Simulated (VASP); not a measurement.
# YS (I4mm) in VASP: a series of runs, part 2 of 3

VASP 6.6.1. The steps go on from the part before.

### Step 4. Single point, PBEsol

File INCAR:

```
PREC     = Accurate       # precision mode
ENCUT    = 520            # plane-wave cutoff, eV
EDIFF    = 1E-7           # SCF threshold, eV
ISMEAR   = 0              # smearing method
SIGMA    = 0.15           # smearing width, eV
LREAL    = False          # projectors in reciprocal space
LASPH    = True           # aspherical terms in the spheres
NELM     = 80             # most SCF steps
ALGO     = Normal         # electronic algorithm
ISIF     = 2              # what is computed and relaxed
LWAVE    = False          # write WAVECAR
LCHARG   = False          # write CHGCAR
GGA      = PS             # functional
NBANDS   = 16             # bands
```

File KPOINTS:

```
Automatic mesh
0
Gamma
  16 16 16
```

File POSCAR:

```
YS
1.0
    0.0000000000      2.7436500000      2.7436500000
    2.7436500000      0.0000000000      2.7436500000
    2.7436500000      2.7436500000      0.0000000000
Y S
1 1
Direct
    0.5273358482      0.5273358482      0.4726641518
    0.0000000000      0.0000000000      0.0000000000
```

Potentials or basis: VASP PAW PBE potentials, release 64 (Y_sv, S).

Started as:

```console
$ cat potpaw_PBE.64/Y_sv/POTCAR potpaw_PBE.64/S/POTCAR > POTCAR
$ mpirun -np 1 vasp_std > vasp.out
```

OUTCAR:

```text
PREC = Accurate
   ENCUT = 520
   EDIFF = 1E-7
   ISMEAR = 0
   LREAL = False
   LASPH = True
   NELM = 80
   ISIF = 2
   GGA = PS

 ion  position               nearest neighbor table
   1  0.527  0.527  0.473-   2 2.59   2 2.75   2 2.75   2 2.75   2 2.75   2 2.89
   2  0.000  0.000  0.000-   1 2.59   1 2.75   1 2.75   1 2.75   1 2.75   1 2.89

  LATTYP: Found a face centered cubic cell.
 ALAT       =     5.4873000000

  Lattice vectors:

 A1 = (   0.0000000000,   2.7436500000,   2.7436500000)
 A2 = (   2.7436500000,   0.0000000000,   2.7436500000)
 A3 = (   2.7436500000,   2.7436500000,   0.0000000000)

Analysis of symmetry for initial positions (statically):
=====================================================================
 Subroutine PRICEL returns:
 Original cell was already a primitive cell.

 Routine SETGRP: Setting up the symmetry group for a
 face centered cubic supercell.

 Subroutine GETGRP returns: Found  8 space group operations
 (whereof  8 operations were pure point group operations)
 out of a pool of 48 trial point group operations.

The static configuration has the point symmetry C_4v.

Analysis of symmetry for dynamics (positions and initial velocities):
=====================================================================
 Subroutine PRICEL returns:
 Original cell was already a primitive cell.

 Routine SETGRP: Setting up the symmetry group for a
 face centered cubic supercell.

 Subroutine GETGRP returns: Found  8 space group operations
 (whereof  8 operations were pure point group operations)
 out of a pool of 48 trial point group operations.

The dynamic configuration has the point symmetry C_4v.

 Subroutine INISYM returns: Found  8 space group operations
 (whereof  8 operations are pure point group operations),
 and found     1 'primitive' translations

----------------------------------------------------------------------------------------

                                     Primitive cell

  volume of cell :      41.3063

  direct lattice vectors                    reciprocal lattice vectors
     0.000000000  2.743650000  2.743650000    -0.182238988  0.182238988  0.182238988
     2.743650000  0.000000000  2.743650000     0.182238988 -0.182238988  0.182238988
     2.743650000  2.743650000  0.000000000     0.182238988  0.182238988 -0.182238988

  length of vectors
     3.880107040  3.880107040  3.880107040     0.315647187  0.315647187  0.315647187

  position of ions in fractional coordinates (direct lattice)
     0.527335848  0.527335848  0.472664152
     0.000000000  0.000000000  0.000000000

  ion indices of the primitive-cell ions
   primitive index   ion index
                 1           1
                 2           2

----------------------------------------------------------------------------------------

 KPOINTS: Automatic mesh

Automatic generation of k-mesh.
 Grid dimensions read from file:
 generate k-points for:   16   16   16

 Generating k-lattice:

  Cartesian coordinates                     Fractional coordinates (reciprocal lattice)
    -0.011389937  0.011389937  0.011389937     0.062500000  0.000000000  0.000000000
     0.011389937 -0.011389937  0.011389937     0.000000000  0.062500000  0.000000000
     0.011389937  0.011389937 -0.011389937     0.000000000  0.000000000  0.062500000

  Length of vectors
     0.019727949  0.019727949  0.019727949

  Shift w.r.t. Gamma in fractional coordinates (k-lattice)
     0.000000000  0.000000000  0.000000000

 Subroutine IBZKPT returns following result:
 ===========================================

 Found    349 irreducible k-points:

 Following reciprocal coordinates:
            Coordinates               Weight
  0.000000  0.000000  0.000000      1.000000
  0.062500  0.000000  0.000000      8.000000
  0.125000  0.000000  0.000000      8.000000
  0.187500  0.000000  0.000000      8.000000
  0.250000  0.000000  0.000000      8.000000
  0.312500  0.000000  0.000000      8.000000
[... 16 lines left out ...]
  0.000000  0.437500  0.062500     16.000000
  0.500000  0.062500  0.000000      8.000000
 [... further k-points ...]
   k-points           NKPTS =    349   k-points in BZ     NKDIM =    349   number of bands    NBANDS=     16
   number of dos      NEDOS =    301   number of ions     NIONS =      2
   total plane-waves  NPLWV =  27000
   dimension x,y,z NGX =    30 NGY =   30 NGZ =   30
   dimension x,y,z NGXF=    60 NGYF=   60 NGZF=   60
   ions per type =               1   1
   NGX,Y,Z   is equivalent  to a cutoff of  12.85, 12.85, 12.85 a.u.
   NGXF,Y,Z  is equivalent  to a cutoff of  25.71, 25.71, 25.71 a.u.
 SYSTEM =  unknown system
   PREC   = accura    normal or accurate (medium, high low for compatibility)
   ISTART =      0    job   : 0-new  1-cont  2-samecut
   ICHARG =      2    charge: 1-file 2-atom 10-const
   ISPIN  =      1    spin polarized calculation?
   LNONCOLLINEAR =      F non collinear calculations
   LSORBIT =      F    spin-orbit coupling
   LASPH  =      T    aspherical Exc in radial PAW
   ENCUT  =  520.0 eV  38.22 Ry    6.18 a.u.   7.21  7.21  7.21*2*pi/ulx,y,z
   NELM   =     80;   NELMIN=  2; NELMDL= -5     # of ELM steps
   EDIFF  = 0.1E-06   stopping-criterion for ELM
   LREAL  =      F    real-space projection
   EDIFFG = 0.1E-05   stopping-criterion for IOM
   NSW    =      0    number of steps for IOM
   IBRION =     -1    ionic relax: 0-MD 1-quasi-New 2-CG
   NFREE  =      0    steps in history (QN), initial steepest desc. (CG)
   ISIF   =      2    stress and relaxation
   ISYM   =      2    0-nonsym 1-usesym 2-fastsym
   POTIM  = 0.5000    time-step for ionic-motion
   TEBEG  =    0.0;   TEEND  =   0.0 temperature during run
   PSTRESS=    0.0 pullay stress
   NELECT =      17.0000    total number of electrons
   NUPDOWN=      -1.0000    fix difference up-down
   EMIN   =  10.00;   EMAX   =-10.00  energy-range for DOS
   EFERMI =   0.00;   METHOD = LEGACY
   ISMEAR =     0;   SIGMA  =   0.15  broadening in eV -4-tet -1-fermi 0-gaus
   EFERMI_NEDOS =   21; number of points for ismear=-14 and -15
   IALGO  =     38    algorithm
   IMIX   =      4    mixing-type and parameters
     AMIX     =   0.40;   BMIX     =  1.00
     AMIX_MAG =   1.60;   BMIX_MAG =  1.00
  volume/ion in A,a.u.               =      20.65       139.37
  Fermi-wavevector in a.u.,A,eV,Ry     =   1.217734  2.301184 20.175754  1.482876
  Thomas-Fermi vector in A             =   2.353044
   LORBIT       =      0    0 simple, 1 ext, 2 COOP (PROOUT), +10 PAW based schemes
   GGA     = PS    functional components
   LHFCALC =     F    Hartree Fock is set to
   AEXX    =    0.0000 exact exchange contribution
   IVDW    =     0    specifies the selected vdW correction
   LEPSILON=     F    determine dielectric tensor
   LRPA    =     F    only Hartree local field effects (RPA)
 non-spin polarized calculation
 Gauss-broadening in eV      SIGMA  =   0.15
  energy-cutoff  :      520.00
  volume of cell :       41.31
 maximum number of plane-waves:      1139
 NGX is ok and might be reduce to    30
   NGX = 15   NGY = 15   NGZ = 15

 number of electron      16.9999998 magnetization

 Free energy of the ion-electron system (eV)
  ---------------------------------------------------
  ext. energy  EPLUGINS =         0.00000000
  ---------------------------------------------------
  free energy    TOTEN  =       -15.39322335 eV

  energy without entropy =      -15.38345112  energy(sigma->0) =      -15.38833724

 E-fermi :   6.7228     XC(G=0): -10.6782

 val. band max:        6.7214755331   @ k =   0.0625   0.0000   0.0000
 cond. band min:       6.7235693910   @ k =  -0.4375   0.3125   0.1250
 fundamental gap:      0.0020938580
 Fermi energy:         6.7227795763

 k-point     1 :       0.0000    0.0000    0.0000
  band No.  band energies     occupation
      1     -36.4997      2.00000
      2     -16.4821      2.00000
      3     -16.4576      2.00000
      4     -16.4576      2.00000
      5      -8.3561      2.00000
      6       3.2322      2.00000
[... 8 lines left out ...]
     15      13.4070      0.00000
     16      19.3240      0.00000
[... 419 lines left out ...]
 k-point    24 :       0.5000    0.0625    0.0000
  band No.  band energies     occupation
      1     -36.4691      2.00000
      2     -16.9099      2.00000
      3     -16.5145      2.00000
      4     -16.4955      2.00000
      5      -7.0632      2.00000
      6      -0.3213      2.00000
[... 8 lines left out ...]
     15      13.4640      0.00000
     16      13.6448      0.00000

 [... further k-points ...]

------------------------ aborting loop because EDIFF is reached ----------------------------------------

  FORCE on cell =-STRESS in cart. coord.  units (eV):
  Direction    XX          YY          ZZ          XY          YZ          ZX
  --------------------------------------------------------------------------------------
  -------------------------------------------------------------------------------------
  Total       -0.4305626     -0.4305626      0.4508900      0.0000000      0.0000000      0.0000000
  in kB      -16.7005480    -16.7005480     17.4890031      0.0000000      0.0000000      0.0000000
  external PRESSURE =      -5.3040310 kB  Pullay stress =       0.0000000 kB

 VOLUME and BASIS-vectors are now :
 -----------------------------------------------------------------------------
  energy-cutoff  :      520.00
  volume of cell :       41.31
      direct lattice vectors                 reciprocal lattice vectors
     0.000000000  2.743650000  2.743650000    -0.182238988  0.182238988  0.182238988
     2.743650000  0.000000000  2.743650000     0.182238988 -0.182238988  0.182238988
     2.743650000  2.743650000  0.000000000     0.182238988  0.182238988 -0.182238988

 POSITION                                       TOTAL-FORCE (eV/Angst)
 -----------------------------------------------------------------------------------
      2.74365      2.74365      2.89365         0.000000      0.000000     -1.144611
      0.00000      0.00000      0.00000         0.000000      0.000000      1.144611
 -----------------------------------------------------------------------------------
    total drift:                                0.000000      0.000000      0.000119

  FREE ENERGIE OF THE ION-ELECTRON SYSTEM (eV)
  ---------------------------------------------------
  free  energy   TOTEN  =       -15.3932233544 eV

  energy  without entropy=      -15.3834511216  energy(sigma->0) =      -15.38833724
```

Run time: 7.6 min. Hardware: 1 thread of Intel Xeon 8259CL, shared host; peak memory 0.38 GiB.

What came out:

```
Free energy            : -15.3932 eV
Pressure               : -0.5 GPa
Largest force          : 1.145 eV/Å
Band gap on the k mesh : zero (an odd number of electrons rules out a gap without spin polarisation)
```

Forces in eV/Å, atoms in the order of the input:
```
Y    0.000  0.000 -1.145
S    0.000  0.000  1.145
```

Stress tensor (GPa, compression positive):
```
-1.67  0.00  0.00
 0.00 -1.67  0.00
 0.00  0.00  1.75
```

Levels at points of the mesh, in eV from the Fermi level:
```tsv
k point	band 6	band 7	band 8	band 9	band 10	band 11	band 12	band 13
(0.00, 0.00, 0.00)	-3.49	-3.48	-3.48	-0.15	-0.06	-0.06	0.69	0.87
(0.50, 0.00, 0.00)	-7.12	-5.23	-5.22	1.90	2.67	2.79	2.85	5.52
(0.50, 0.50, 0.00)	-5.47	-4.09	-4.09	-2.35	1.97	3.14	3.83	3.83
(0.00, 0.50, 0.50)	-5.51	-4.29	-4.10	-2.12	1.98	3.14	3.85	3.86
```

Caveat: the cell differs from its parent crystal (all Y atoms moved -0.150 Å, as atom 1 towards its neighbour atom 2 (S) at 2.744 Å); the PAW data sets were made with another functional, which shifts forces and pressure a little; an odd number of electrons without spin polarisation forces a metal; a magnetic or distorted state may lie lower.

(Part 2 of 3 ends here.)
